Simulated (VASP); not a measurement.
# LuAs (Fm-3m) in VASP: single point with PBEsol

Aim: the single point of LuAs with PBEsol.

All numbers are computed with VASP 6.6.1; they aren't measurements. Logs are shortened: lines on timing, memory, paths and dates and some standing lists are left out, and cuts for length are marked.

## Step 1: The cell of the first run

Symmetry: Fm-3m, No. 225, cubic system. The conventional cell has a = 5.676 Å, b = 5.676 Å, c = 5.676 Å, α = 90.00°, β = 90.00°, γ = 90.00°. Within 3.7 Å of Lu (site symmetry m-3m) lie 6 As at 2.84 Å. Within 3.7 Å of As (site symmetry m-3m) lie 6 Lu at 2.84 Å.

## Step 2: Single point, PBEsol

Input file INCAR:

```
SYSTEM = LuAs
PREC = Accurate
ENCUT = 600
EDIFF = 1E-6
ISMEAR = 0
SIGMA = 0.1
LREAL = .FALSE.
LASPH = .TRUE.
NELM = 120
ALGO = Normal
ISIF = 2
LWAVE = .FALSE.
LCHARG = .FALSE.
GGA = PS
NBANDS = 22
GGA_COMPAT = .FALSE.
```

Input file KPOINTS:

```
Automatic mesh
0
G
  16 16 16
  0 0 0
```

Input file POSCAR:

```
LuAs
1.0
    0.0000000000      2.8381907470      2.8381907470
    2.8381907470      0.0000000000      2.8381907470
    2.8381907470      2.8381907470      0.0000000000
Lu As
1 1
Direct
    0.5000000000      0.5000000000      0.5000000000
    0.0000000000      0.0000000000      0.0000000000
```

Potentials or basis: VASP PAW PBE potentials, release 64 (Lu, As).

On the command line:

```
cat potpaw_PBE.64/Lu/POTCAR potpaw_PBE.64/As/POTCAR > POTCAR
mpirun -np 1 vasp_std > vasp.out
```

OUTCAR:

```text
SYSTEM = LuAs
   PREC = Accurate
   ENCUT = 600
   EDIFF = 1E-6
   ISMEAR = 0
   LREAL = .FALSE.
   LASPH = .TRUE.
   NELM = 120
   ISIF = 2
   GGA = PS

 ion  position               nearest neighbor table
   1  0.500  0.500  0.500-   2 2.84   2 2.84   2 2.84   2 2.84   2 2.84   2 2.84
   2  0.000  0.000  0.000-   1 2.84   1 2.84   1 2.84   1 2.84   1 2.84   1 2.84

  LATTYP: Found a face centered cubic cell.
 ALAT       =     5.6763814940

  Lattice vectors:

 A1 = (   0.0000000000,   2.8381907470,   2.8381907470)
 A2 = (   2.8381907470,   0.0000000000,   2.8381907470)
 A3 = (   2.8381907470,   2.8381907470,   0.0000000000)

Analysis of symmetry for initial positions (statically):
=====================================================================
 Subroutine PRICEL returns:
 Original cell was already a primitive cell.

 Routine SETGRP: Setting up the symmetry group for a
 face centered cubic supercell.

 Subroutine GETGRP returns: Found 48 space group operations
 (whereof 48 operations were pure point group operations)
 out of a pool of 48 trial point group operations.

The static configuration has the point symmetry O_h .

Analysis of symmetry for dynamics (positions and initial velocities):
=====================================================================
 Subroutine PRICEL returns:
 Original cell was already a primitive cell.

 Routine SETGRP: Setting up the symmetry group for a
 face centered cubic supercell.

 Subroutine GETGRP returns: Found 48 space group operations
 (whereof 48 operations were pure point group operations)
 out of a pool of 48 trial point group operations.

The dynamic configuration has the point symmetry O_h .

 Subroutine INISYM returns: Found 48 space group operations
 (whereof 48 operations are pure point group operations),
 and found     1 'primitive' translations

----------------------------------------------------------------------------------------

                                     Primitive cell

  volume of cell :      45.7251

  direct lattice vectors                    reciprocal lattice vectors
     0.000000000  2.838190747  2.838190747    -0.176168568  0.176168568  0.176168568
     2.838190747  0.000000000  2.838190747     0.176168568 -0.176168568  0.176168568
     2.838190747  2.838190747  0.000000000     0.176168568  0.176168568 -0.176168568

  length of vectors
     4.013807847  4.013807847  4.013807847     0.305132911  0.305132911  0.305132911

  position of ions in fractional coordinates (direct lattice)
     0.500000000  0.500000000  0.500000000
     0.000000000  0.000000000  0.000000000

  ion indices of the primitive-cell ions
   primitive index   ion index
                 1           1
                 2           2

----------------------------------------------------------------------------------------

 KPOINTS: Automatic mesh

Automatic generation of k-mesh.
 Grid dimensions read from file:
 generate k-points for:   16   16   16

 Generating k-lattice:

  Cartesian coordinates                     Fractional coordinates (reciprocal lattice)
    -0.011010536  0.011010536  0.011010536     0.062500000  0.000000000  0.000000000
     0.011010536 -0.011010536  0.011010536     0.000000000  0.062500000  0.000000000
     0.011010536  0.011010536 -0.011010536     0.000000000  0.000000000  0.062500000

  Length of vectors
     0.019070807  0.019070807  0.019070807

  Shift w.r.t. Gamma in fractional coordinates (k-lattice)
     0.000000000  0.000000000  0.000000000

 Subroutine IBZKPT returns following result:
 ===========================================

 Found    145 irreducible k-points:

 Following reciprocal coordinates:
            Coordinates               Weight
  0.000000  0.000000  0.000000      1.000000
  0.062500  0.000000  0.000000      8.000000
  0.125000  0.000000  0.000000      8.000000
  0.187500  0.000000  0.000000      8.000000
  0.250000  0.000000  0.000000      8.000000
  0.312500  0.000000  0.000000      8.000000
[... 16 lines left out ...]
 -0.125000  0.062500  0.000000     24.000000
 -0.062500  0.062500  0.000000     12.000000
 [... further k-points ...]
   k-points           NKPTS =    145   k-points in BZ     NKDIM =    145   number of bands    NBANDS=     22
   number of dos      NEDOS =    301   number of ions     NIONS =      2
   total plane-waves  NPLWV =  32768
   dimension x,y,z NGX =    32 NGY =   32 NGZ =   32
   dimension x,y,z NGXF=    64 NGYF=   64 NGZF=   64
   ions per type =               1   1
   NGX,Y,Z   is equivalent  to a cutoff of  13.25, 13.25, 13.25 a.u.
   NGXF,Y,Z  is equivalent  to a cutoff of  26.51, 26.51, 26.51 a.u.
 SYSTEM =  LuAs
   PREC   = accura    normal or accurate (medium, high low for compatibility)
   ISTART =      0    job   : 0-new  1-cont  2-samecut
   ICHARG =      2    charge: 1-file 2-atom 10-const
   ISPIN  =      1    spin polarized calculation?
   LNONCOLLINEAR =      F non collinear calculations
   LSORBIT =      F    spin-orbit coupling
   LASPH  =      T    aspherical Exc in radial PAW
   ENCUT  =  600.0 eV  44.10 Ry    6.64 a.u.   8.02  8.02  8.02*2*pi/ulx,y,z
   NELM   =    120;   NELMIN=  2; NELMDL= -5     # of ELM steps
   EDIFF  = 0.1E-05   stopping-criterion for ELM
   LREAL  =      F    real-space projection
   EDIFFG = 0.1E-04   stopping-criterion for IOM
   NSW    =      0    number of steps for IOM
   IBRION =     -1    ionic relax: 0-MD 1-quasi-New 2-CG
   NFREE  =      0    steps in history (QN), initial steepest desc. (CG)
   ISIF   =      2    stress and relaxation
   ISYM   =      2    0-nonsym 1-usesym 2-fastsym
   POTIM  = 0.5000    time-step for ionic-motion
   TEBEG  =    0.0;   TEEND  =   0.0 temperature during run
   PSTRESS=    0.0 pullay stress
   NELECT =      30.0000    total number of electrons
   NUPDOWN=      -1.0000    fix difference up-down
   EMIN   =  10.00;   EMAX   =-10.00  energy-range for DOS
   EFERMI =   0.00;   METHOD = LEGACY
   ISMEAR =     0;   SIGMA  =   0.10  broadening in eV -4-tet -1-fermi 0-gaus
   EFERMI_NEDOS =   21; number of points for ismear=-14 and -15
   IALGO  =     38    algorithm
   IMIX   =      4    mixing-type and parameters
     AMIX     =   0.40;   BMIX     =  1.00
     AMIX_MAG =   1.60;   BMIX_MAG =  1.00
  volume/ion in A,a.u.               =      22.86       154.28
  Fermi-wavevector in a.u.,A,eV,Ry     =   1.422537  2.688206 27.532919  2.023612
  Thomas-Fermi vector in A             =   2.543231
   LORBIT       =      0    0 simple, 1 ext, 2 COOP (PROOUT), +10 PAW based schemes
   GGA     = PS    functional components
   LHFCALC =     F    Hartree Fock is set to
   AEXX    =    0.0000 exact exchange contribution
   IVDW    =     0    specifies the selected vdW correction
   LEPSILON=     F    determine dielectric tensor
   LRPA    =     F    only Hartree local field effects (RPA)
 non-spin polarized calculation
 Gauss-broadening in eV      SIGMA  =   0.10
  energy-cutoff  :      600.00
  volume of cell :       45.73
 maximum number of plane-waves:      1550
   NGX = 17   NGY = 17   NGZ = 17

 number of electron      29.9999998 magnetization

 Free energy of the ion-electron system (eV)
  ---------------------------------------------------
  ext. energy  EPLUGINS =         0.00000000
  ---------------------------------------------------
  free energy    TOTEN  =       -12.97232511 eV

  energy without entropy =      -12.97103279  energy(sigma->0) =      -12.97167895

 E-fermi :   3.5645     XC(G=0): -10.9117

 val. band max:        3.5537517425   @ k =   0.1250   0.0625   0.0000
 cond. band min:       3.6351963610   @ k =  -0.0625   0.0625   0.0000
 fundamental gap:      0.0814446185
 Fermi energy:         3.5645444129

 k-point     1 :       0.0000    0.0000    0.0000
  band No.  band energies     occupation
      1     -52.4796      2.00000
      2     -23.1137      2.00000
      3     -23.1137      2.00000
      4     -23.1137      2.00000
      5      -7.9975      2.00000
      6      -1.2509      2.00000
[... 14 lines left out ...]
     21       6.8938      0.00000
     22      11.5992      0.00000

 k-point     2 :       0.0625    0.0000    0.0000
  band No.  band energies     occupation
      1     -52.4795      2.00000
      2     -23.1191      2.00000
      3     -23.1142      2.00000
      4     -23.1142      2.00000
      5      -7.9481      2.00000
      6      -1.2524      2.00000
[... 14 lines left out ...]
     21       7.2893      0.00000
     22      11.7718      0.00000

 k-point     3 :       0.1250    0.0000    0.0000
  band No.  band energies     occupation
      1     -52.4791      2.00000
      2     -23.1344      2.00000
      3     -23.1154      2.00000
      4     -23.1154      2.00000
      5      -7.8033      2.00000
      6      -1.2569      2.00000
[... 14 lines left out ...]
     21       8.1910      0.00000
     22      12.2399      0.00000

 k-point     4 :       0.1875    0.0000    0.0000
  band No.  band energies     occupation
      1     -52.4785      2.00000
      2     -23.1572      2.00000
      3     -23.1173      2.00000
      4     -23.1173      2.00000
      5      -7.5730      2.00000
      6      -1.2642      2.00000
[... 14 lines left out ...]
     21       9.2015      0.00000
     22      12.7369      0.00000

 k-point     5 :       0.2500    0.0000    0.0000
  band No.  band energies     occupation
      1     -52.4778      2.00000
      2     -23.1838      2.00000
      3     -23.1196      2.00000
      4     -23.1196      2.00000
      5      -7.2757      2.00000
      6      -1.2743      2.00000
[... 417 lines left out ...]
 k-point    22 :      -0.1875    0.0625    0.0000
  band No.  band energies     occupation
      1     -52.4782      2.00000
      2     -23.1666      2.00000
      3     -23.1236      2.00000
      4     -23.1161      2.00000
      5      -7.4464      2.00000
      6      -1.2659      2.00000
[... 14 lines left out ...]
     21       9.7886      0.00000
     22      12.8630      0.00000

 k-point    23 :      -0.1250    0.0625    0.0000
  band No.  band energies     occupation
      1     -52.4788      2.00000
      2     -23.1432      2.00000
      3     -23.1206      2.00000
      4     -23.1145      2.00000
      5      -7.6960      2.00000
      6      -1.2585      2.00000
[... 14 lines left out ...]
     21       8.8760      0.00000
     22      12.5555      0.00000

 k-point    24 :      -0.0625    0.0625    0.0000
  band No.  band energies     occupation
      1     -52.4793      2.00000
      2     -23.1265      2.00000
      3     -23.1173      2.00000
      4     -23.1138      2.00000
      5      -7.8675      2.00000
      6      -1.2539      2.00000
[... 14 lines left out ...]
     21       7.9191      0.00000
     22      12.0441      0.00000

 [... further k-points ...]

------------------------ aborting loop because EDIFF is reached ----------------------------------------

  FORCE on cell =-STRESS in cart. coord.  units (eV):
  Direction    XX          YY          ZZ          XY          YZ          ZX
  --------------------------------------------------------------------------------------
  -------------------------------------------------------------------------------------
  Total       -0.6718975     -0.6718975     -0.6718975     -0.0000000     -0.0000000      0.0000000
  in kB      -23.5428417    -23.5428417    -23.5428417     -0.0000000     -0.0000000      0.0000000
  external PRESSURE =     -23.5428417 kB  Pullay stress =       0.0000000 kB

 VOLUME and BASIS-vectors are now :
 -----------------------------------------------------------------------------
  energy-cutoff  :      600.00
  volume of cell :       45.73
      direct lattice vectors                 reciprocal lattice vectors
     0.000000000  2.838190747  2.838190747    -0.176168568  0.176168568  0.176168568
     2.838190747  0.000000000  2.838190747     0.176168568 -0.176168568  0.176168568
     2.838190747  2.838190747  0.000000000     0.176168568  0.176168568 -0.176168568

 POSITION                                       TOTAL-FORCE (eV/Angst)
 -----------------------------------------------------------------------------------
      2.83819      2.83819      2.83819         0.000000     -0.000000     -0.000000
      0.00000      0.00000      0.00000        -0.000000      0.000000      0.000000
 -----------------------------------------------------------------------------------
    total drift:                               -0.000000     -0.000000      0.000000

  FREE ENERGIE OF THE ION-ELECTRON SYSTEM (eV)
  ---------------------------------------------------
  free  energy   TOTEN  =       -12.9723251080 eV

  energy  without entropy=      -12.9710327857  energy(sigma->0) =      -12.97167895
```

It took 1.8 min on 1 thread of Intel Xeon 8481C, shared host; peak memory 0.34 GiB.

Results:

```
Free energy            : -12.9723 eV
Pressure               : -2.4 GPa
Band gap on the k mesh : zero (bands 15 and 16 overlap by 1.22 eV)
```

Caveat: the PAW data sets were made with another functional, which shifts forces and pressure a little; spin-orbit coupling is left out, which moves the levels of the heavy elements.

The gap in the log of VASP goes by the Fermi energy; the results here count the filled bands.